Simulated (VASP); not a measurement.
**HfS2: input slips in a band-gap run and what they do**

Aim: see how common mistakes in a band-structure run show up, on HfS2. The starting structure is a cell with measured lattice constants from the literature and the atomic positions of a computed structure of the Materials Project. Cell and atoms stay as given unless a step says otherwise.

Main program and level: VASP 6.6.1; Kohn-Sham DFT with plane waves and PAW; LDA.

### Step 1. The starting structure

It takes space group P-3m1 (No. 164, trigonal). Conventional cell: a = 3.635 Å, b = 3.635 Å, c = 5.837 Å, α = 90.00°, β = 90.00°, γ = 120.00°. Nearest to Hf lie 6 S at 2.51 Å. S has 3 Hf at 2.51 Å nearest. Farther neighbours and most contacts between anions are not listed.

Structure file:

```xyz
3
Lattice="3.6350 0.0000 0.0000 -1.8175 3.1480 0.0000 0.0000 0.0000 5.8370" Properties=species:S:1:pos:R:3 pbc="T T T"
Hf    0.0000    0.0000    0.0000
S     0.0000    2.0987    1.3778
S     1.8175    1.0493    4.4592
```

### Step 2. Reference bands

Contents of INCAR:

```
SYSTEM = HfS2
PREC = Accurate
ENCUT = 350
EDIFF = 1E-06
NELM = 100
ISMEAR = 0
SIGMA = 0.03
LREAL = .FALSE.
ALGO = Normal
GGA = CA
NBANDS = 24
LORBIT = 11
LWAVE = .FALSE.
LCHARG = .FALSE.
KPAR = 4
```

Contents of POSCAR:

```
HfS2
1.0
    3.6349998516      0.0000000000      0.0000000000
   -1.8174999258      3.1480022142      0.0000000000
    0.0000000000      0.0000000000      5.8370000000
Hf S
1 2
Direct
    0.0000000000      0.0000000000      0.0000000000
    0.3333333333      0.6666666667      0.2360479500
    0.6666666667      0.3333333333      0.7639520500
```

Contents of KPOINTS:

```
Automatic mesh
0
Gamma
8 8 4
0 0 0
```

Contents of KPOINTS_OPT:

```
Line mode
10
Line-mode
Reciprocal
  0.00000000   0.00000000   0.00000000 GAMMA
  0.50000000   0.00000000   0.00000000 M

  0.50000000   0.00000000   0.00000000 M
  0.33333333   0.33333333   0.00000000 K

  0.33333333   0.33333333   0.00000000 K
  0.00000000   0.00000000   0.00000000 GAMMA

  0.00000000   0.00000000   0.00000000 GAMMA
  0.00000000   0.00000000   0.50000000 A

  0.00000000   0.00000000   0.50000000 A
  0.50000000   0.00000000   0.50000000 L

  0.50000000   0.00000000   0.50000000 L
  0.33333333   0.33333333   0.50000000 H

  0.33333333   0.33333333   0.50000000 H
  0.00000000   0.00000000   0.50000000 A

  0.50000000   0.00000000   0.50000000 L
  0.50000000   0.00000000   0.00000000 M

  0.33333333   0.33333333   0.00000000 K
  0.33333333   0.33333333   0.50000000 H
```

The projector-augmented-wave data sets are Hf_pv and S (LDA family, release 64).

Launch:

```console
> mpirun -np 4 vasp_std
```

The log of the run:

```text
[banner, memory and clock lines left out]
running    4 mpi-ranks, on    1 nodes
 distrk:  each k-point on    1 cores,    4 groups
 distr:  one band on    1 cores,    1 groups

 POSCAR found type information on POSCAR HfS
 POSCAR found :  2 types and       3 ions
 LDA part: xc-table for (Slater(with rela. corr.)+CA(PZ))
 , standard interpolation
 POSCAR, INCAR and KPOINTS ok, starting setup
 FFT: planning ... GRIDC
 FFT: planning ... GRID_SOFT
 FFT: planning ... GRID
 WAVECAR not read
 entering main loop
       N       E                     dE             d eps       ncg     rms          rms(c)
DAV:   1     0.716480145790E+02    0.71648E+02   -0.81321E+03  1680   0.594E+02
DAV:   2    -0.221986522220E+02   -0.93847E+02   -0.89678E+02  2096   0.171E+02
DAV:   3    -0.265680354931E+02   -0.43694E+01   -0.43498E+01  2232   0.318E+01
DAV:   4    -0.266179867390E+02   -0.49951E-01   -0.49945E-01  1992   0.402E+00
DAV:   5    -0.266188840874E+02   -0.89735E-03   -0.89733E-03  2352   0.508E-01    0.533E+01
DAV:   6    -0.249499701981E+02    0.16689E+01   -0.29823E+00  1928   0.732E+00    0.380E+01
DAV:   7    -0.248830142656E+02    0.66956E-01   -0.11607E+00  2136   0.532E+00    0.371E+00
DAV:   8    -0.248242872587E+02    0.58727E-01   -0.24855E-01  1896   0.225E+00    0.144E+00
DAV:   9    -0.248198020012E+02    0.44853E-02   -0.30127E-02  2040   0.842E-01    0.646E-01
DAV:  10    -0.248201457403E+02   -0.34374E-03   -0.46659E-03  1976   0.287E-01    0.349E-01
DAV:  11    -0.248201610312E+02   -0.15291E-04   -0.11724E-04  2136   0.544E-02    0.113E-01
DAV:  12    -0.248201464194E+02    0.14612E-04   -0.36723E-05  2008   0.293E-02    0.183E-02
DAV:  13    -0.248201467795E+02   -0.36010E-06   -0.78999E-06  2128   0.115E-02
   1 F= -.24820147E+02 E0= -.24820147E+02  d E =-.132367E-23
 Start KPOINTS_OPT (optional k-point list driver)
k-point batch [1-35\90]
       N       E                     dE             ncg
DAV:   1    -0.341559227836E+04   -0.16962E+05     1680
DAV:   2    -0.653342714453E+04   -0.31178E+04     2136
DAV:   3    -0.666868331990E+04   -0.13526E+03     2200
DAV:   4    -0.667023803033E+04   -0.15547E+01     1960
DAV:   5    -0.667026583242E+04   -0.27802E-01     2272
DAV:   6    -0.667026649344E+04   -0.66102E-03     2104
DAV:   7    -0.667026651149E+04   -0.18047E-04     2256
DAV:   8    -0.667026651196E+04   -0.46867E-06     1464
[...]
k-point batch [71-90\90]
       N       E                     dE             ncg
DAV:   1     0.569435971454E+04   -0.14796E+05      976
DAV:   2     0.393301059675E+04   -0.17613E+04     1256
DAV:   3     0.385879495509E+04   -0.74216E+02     1272
DAV:   4     0.385795451289E+04   -0.84044E+00     1160
DAV:   5     0.385793996308E+04   -0.14550E-01     1312
DAV:   6     0.385793964069E+04   -0.32239E-03     1208
DAV:   7     0.385793963231E+04   -0.83842E-05     1312
DAV:   8     0.385793963210E+04   -0.20780E-06      824
```

Wall time 31 s (4 MPI ranks of AMD EPYC 7R43, shared host); peak memory 0.59 GiB.

The logs omit lines about the potential files and the build; timing stands in the text.

Parts of OUTCAR (step 2):

```text
ion  position               nearest neighbor table
   1  0.000  0.000  0.000-   2 2.51   3 2.51   2 2.51   3 2.51   3 2.51   2 2.51
   2  0.333  0.667  0.236-   1 2.51   1 2.51   1 2.51
   3  0.667  0.333  0.764-   1 2.51   1 2.51   1 2.51

  LATTYP: Found a hexagonal cell.
 ALAT       =     3.6349998516
 C/A-ratio  =     1.6057772320

 Subroutine GETGRP returns: Found 12 space group operations
 (whereof 12 operations were pure point group operations)

The static configuration has the point symmetry D_3d.

 Found     35 irreducible k-points:

   k-points           NKPTS =     35   k-points in BZ     NKDIM =     35   number of bands    NBANDS=     24

   dimension x,y,z NGX =    24 NGY =   24 NGZ =   36
   dimension x,y,z NGXF=    48 NGYF=   48 NGZF=   72

   ENCUT  =  350.0 eV  25.72 Ry    5.07 a.u.   5.54  5.54  8.90*2*pi/ulx,y,z

   NELECT =      22.0000    total number of electrons

 k-points in reciprocal lattice and weights: Automatic mesh
   0.00000000  0.00000000  0.00000000       0.004
   0.12500000 -0.00000000  0.00000000       0.023
   0.25000000 -0.00000000  0.00000000       0.023
   0.37500000 -0.00000000  0.00000000       0.023
   0.50000000 -0.00000000  0.00000000       0.012
   0.12500000  0.12500000  0.00000000       0.023
   0.25000000  0.12500000  0.00000000       0.047
   0.37500000  0.12500000  0.00000000       0.047
   0.25000000  0.25000000  0.00000000       0.023
[...]
0.25000000  0.25000000  0.50000000       0.023
   0.37500000  0.25000000  0.50000000       0.023

 average (electrostatic) potential at core
       1 -39.4354       2 -87.7836       3 -87.7836

 E-fermi :   3.4129

 k-point     1 :       0.0000    0.0000    0.0000
  band No.  band energies     occupation
    ...
      7       0.0700      2.00000
      8       0.0700      2.00000
      9       3.0328      2.00000
     10       3.0328      2.00000
     11       3.1643      2.00000
     12       4.9279      0.00000
     13       4.9279      0.00000
     14       5.8033      0.00000
     15       8.6242      0.00000
     16       8.8021      0.00000
    ...

 k-point     2 :       0.1250   -0.0000    0.0000
  band No.  band energies     occupation
    ...
      7      -0.0936      2.00000
      8       0.1794      2.00000
      9       1.9638      2.00000
     10       2.5941      2.00000
     11       3.2069      2.00000
     12       4.9846      0.00000
     13       5.4611      0.00000
     14       6.0735      0.00000
     15       8.1643      0.00000
     16       8.7495      0.00000
    ...

 k-point     3 :       0.2500   -0.0000    0.0000
  band No.  band energies     occupation
    ...
      7      -0.2720      2.00000
      8       0.3943      2.00000
      9       0.4061      2.00000
     10       2.0114      2.00000
     11       2.7740      2.00000
     12       4.7174      0.00000
     13       6.2269      0.00000
     14       6.6108      0.00000
     15       8.5674      0.00000
     16       8.9386      0.00000
    ...

  Total       -0.8855665     -0.8855665      0.5540616      0.0000000      0.0000000     -0.0000000
  in kB      -21.2423541    -21.2423541     13.2904455      0.0000000      0.0000000     -0.0000000
  external PRESSURE =      -9.7314209 kB  Pullay stress =       0.0000000 kB

  energy-cutoff  :      350.00
  volume of cell :       66.79
      direct lattice vectors                 reciprocal lattice vectors
     3.634999852  0.000000000  0.000000000     0.275103175  0.158830892  0.000000000
    -1.817499926  3.148002214  0.000000000     0.000000000  0.317661784  0.000000000
     0.000000000  0.000000000  5.837000000     0.000000000  0.000000000  0.171320884

 POSITION                                       TOTAL-FORCE (eV/Angst)
 -----------------------------------------------------------------------------------
      0.00000      0.00000      0.00000         0.000000      0.000000      0.000000
     -0.00000      2.09867      1.37781         0.000000     -0.000000      0.378500
      1.81750      1.04933      4.45919        -0.000000      0.000000     -0.378500
 -----------------------------------------------------------------------------------
    total drift:                               -0.000000     -0.000000      0.000000

  FREE ENERGIE OF THE ION-ELECTRON SYSTEM (eV)
  ---------------------------------------------------
  free  energy   TOTEN  =       -24.8201467795 eV

  energy  without entropy=      -24.8201467795  energy(sigma->0) =      -24.82014678

 total charge
# of ion       s       p       d       tot
------------------------------------------
    1        0.321   6.559   1.525   8.405
    2        1.339   2.431   0.000   3.770
    3        1.339   2.431   0.000   3.770
--------------------------------------------------
tot          2.999  11.421   1.525  15.944

[... 3 further parts left out ...]
```

Spin-orbit coupling is off here; with elements this heavy it can split and shift levels by tenths of an eV.

The reference gap is 1.017 eV.

### Step 3. Bands with no empty bands

A slip made on purpose: no empty bands. Against step 2 the input has NBANDS = 11 and no band path (also changed: NELM).

INCAR: that of step 2 with these lines changed.

```diff
@@ -4,3 +4,3 @@
 EDIFF = 1E-06
-NELM = 100
+NELM = 60
 ISMEAR = 0
@@ -10,3 +10,3 @@
 GGA = CA
-NBANDS = 24
+NBANDS = 11
 LORBIT = 11
```

POSCAR is that of step 2.

KPOINTS is that of step 2.

Launch:

```console
> mpirun -np 4 vasp_std
```

The log of the run:

```text
[... set-up lines as in an earlier step ...]
 entering main loop
       N       E                     dE             d eps       ncg     rms          rms(c)
DAV:   1     0.873661281337E+02    0.87366E+02   -0.92847E+03   850   0.130E+03
DAV:   2    -0.172602711148E+02   -0.10463E+03   -0.10463E+03   992   0.256E+02
DAV:   3    -0.262287765395E+02   -0.89685E+01   -0.89685E+01   905   0.634E+01
DAV:   4    -0.266057831598E+02   -0.37701E+00   -0.37701E+00  1040   0.132E+01
[...]
DAV:  13    -0.248201439753E+02    0.10171E-03   -0.60961E-04   814   0.157E-01    0.583E-02
DAV:  14    -0.248201473733E+02   -0.33980E-05   -0.31113E-05   985   0.465E-02    0.398E-02
DAV:  15    -0.248201467425E+02    0.63085E-06   -0.75609E-06   851   0.158E-02
 -----------------------------------------------------------------------------
|                                                                             |
|           W    W    AA    RRRRR   N    N  II  N    N   GGGG   !!!           |
|           W    W   A  A   R    R  NN   N  II  NN   N  G    G  !!!           |
|           W    W  A    A  R    R  N N  N  II  N N  N  G       !!!           |
|           W WW W  AAAAAA  RRRRR   N  N N  II  N  N N  G  GGG   !            |
|           WW  WW  A    A  R   R   N   NN  II  N   NN  G    G                |
|           W    W  A    A  R    R  N    N  II  N    N   GGGG   !!!           |
|                                                                             |
|     Your highest band is occupied at some k-points! Unless you are          |
|     performing a calculation for an insulator or semiconductor, without     |
|     unoccupied bands, you have included TOO FEW BANDS!! Please increase     |
|     the parameter NBANDS in file INCAR to ensure that the highest band      |
|     is unoccupied at all k-points. It is always recommended to include      |
|     a few unoccupied bands to accelerate the convergence of                 |
|     molecular-dynamics runs (even for insulators or semiconductors),        |
|     since the presence of unoccupied bands improves wavefunction            |
|     prediction and helps to suppress 'band-crossings'.                      |
|                                                                             |
 -----------------------------------------------------------------------------

   1 F= -.24820147E+02 E0= -.24820147E+02  d E =-.449660E-22
```

Run time: 9.4 s. Hardware: 4 MPI ranks; peak memory 0.45 GiB.

OUTCAR, selected parts (step 3):

```text
  Total       -0.8831584     -0.8831584      0.5522638     -0.0000000     -0.0000000     -0.0000000
  in kB      -21.1845892    -21.1845892     13.2473204     -0.0000000     -0.0000000     -0.0000000
  external PRESSURE =      -9.7072860 kB  Pullay stress =       0.0000000 kB

 POSITION                                       TOTAL-FORCE (eV/Angst)
 -----------------------------------------------------------------------------------
      0.00000      0.00000      0.00000         0.000000      0.000000      0.000000
     -0.00000      2.09867      1.37781         0.000000      0.000000      0.378864
      1.81750      1.04933      4.45919        -0.000000     -0.000000     -0.378864
 -----------------------------------------------------------------------------------
    total drift:                               -0.000000     -0.000000      0.000000

  FREE ENERGIE OF THE ION-ELECTRON SYSTEM (eV)
  ---------------------------------------------------
  free  energy   TOTEN  =       -24.8201467425 eV

  energy  without entropy=      -24.8201467425  energy(sigma->0) =      -24.82014674

[... 1 part as in an earlier step ...]

[... 2 further parts left out ...]
[key lines of the parts left out:]
E-fermi :   3.4049
```

The run converges, yet it holds no empty band, so no gap can be read from it.

### Step 4. Bands with a cutoff far too low

A slip made on purpose: a cutoff far too low. Against step 2 the input has ENCUT = 120 (also changed: NELM).

INCAR: that of step 3 with these lines changed.

```diff
@@ -2,3 +2,3 @@
 PREC = Accurate
-ENCUT = 350
+ENCUT = 120
 EDIFF = 1E-06
@@ -10,3 +10,3 @@
 GGA = CA
-NBANDS = 11
+NBANDS = 24
 LORBIT = 11
```

POSCAR is that of step 3.

KPOINTS is that of step 3.

KPOINTS_OPT is that of step 2.

Launch:

```console
> mpirun -np 4 vasp_std
```

The log of the run:

```text
[... set-up lines as in an earlier step ...]
 entering main loop
       N       E                     dE             d eps       ncg     rms          rms(c)
DAV:   1     0.191104170024E+02    0.19110E+02   -0.45264E+03  1944   0.262E+02
DAV:   2    -0.263632485683E+02   -0.45474E+02   -0.44407E+02  2224   0.988E+01
DAV:   3    -0.274008796020E+02   -0.10376E+01   -0.10364E+01  2128   0.138E+01
DAV:   4    -0.274055686609E+02   -0.46891E-02   -0.46889E-02  2168   0.101E+00
[...]
DAV:  13    -0.250573280031E+02    0.11324E-05   -0.68219E-06  2112   0.112E-02    0.432E-02
DAV:  14    -0.250573268277E+02    0.11754E-05   -0.62290E-06  1896   0.105E-02    0.224E-02
DAV:  15    -0.250573266568E+02    0.17094E-06   -0.41733E-07   984   0.273E-03
   1 F= -.25057327E+02 E0= -.25057327E+02  d E =-.512363E-29
 Start KPOINTS_OPT (optional k-point list driver)
k-point batch [1-35\90]
       N       E                     dE             ncg
DAV:   1    -0.511406326742E+04   -0.13173E+05     1992
DAV:   2    -0.677513508257E+04   -0.16611E+04     2248
DAV:   3    -0.681404129941E+04   -0.38906E+02     2048
DAV:   4    -0.681419740143E+04   -0.15610E+00     1992
DAV:   5    -0.681419821140E+04   -0.80997E-03     2032
DAV:   6    -0.681419821692E+04   -0.55133E-05     2000
DAV:   7    -0.681419821699E+04   -0.73979E-07     1664
[...]
k-point batch [71-90\90]
       N       E                     dE             ncg
DAV:   1     0.164376535306E+04   -0.10720E+05     1096
DAV:   2     0.647592917852E+03   -0.99617E+03     1296
DAV:   3     0.623759530089E+03   -0.23833E+02     1200
DAV:   4     0.623672881908E+03   -0.86648E-01     1128
DAV:   5     0.623672462285E+03   -0.41962E-03     1160
DAV:   6     0.623672459709E+03   -0.25758E-05     1120
DAV:   7     0.623672459669E+03   -0.39687E-07      944
```

The job ended after 10 s (4 MPI ranks; peak memory 0.36 GiB; 35 s of CPU time).

OUTCAR, selected parts (step 4):

```text
  Total      -24.6465601    -24.6465601    -23.8455070      0.0000000     -0.0000000      0.0000000
  in kB     -591.2045609   -591.2045609   -571.9894564      0.0000000     -0.0000000      0.0000000
  external PRESSURE =    -584.7995261 kB  Pullay stress =       0.0000000 kB

 POSITION                                       TOTAL-FORCE (eV/Angst)
 -----------------------------------------------------------------------------------
      0.00000      0.00000      0.00000        -0.000000      0.000000      0.000000
     -0.00000      2.09867      1.37781         0.000000     -0.000000      1.738790
      1.81750      1.04933      4.45919        -0.000000      0.000000     -1.738790
 -----------------------------------------------------------------------------------
    total drift:                               -0.000000     -0.000000     -0.000000

  FREE ENERGIE OF THE ION-ELECTRON SYSTEM (eV)
  ---------------------------------------------------
  free  energy   TOTEN  =       -25.0573266568 eV

  energy  without entropy=      -25.0573266568  energy(sigma->0) =      -25.05732666

[... 1 part as in an earlier step ...]

[... 2 further parts left out ...]
[key lines of the parts left out:]
E-fermi :   3.9372
```

With a cutoff far too low the gap is 0.878 eV, -0.139 eV from the reference.

(Part 1 of 2 ends here.)

[Lines on the potential files, build, host, timing and source positions are cut from VASP's logs without a mark.]

[Logs are printed without paths, hosts, clocks, repeated set-up lines and the standing remarks that a program may print on its own settings, such as how far it seeks lower states.]

[Hosts, paths, dates, database ids (printed as entryN), source tags and the programs' standing remarks are cut or masked in the printed files.]
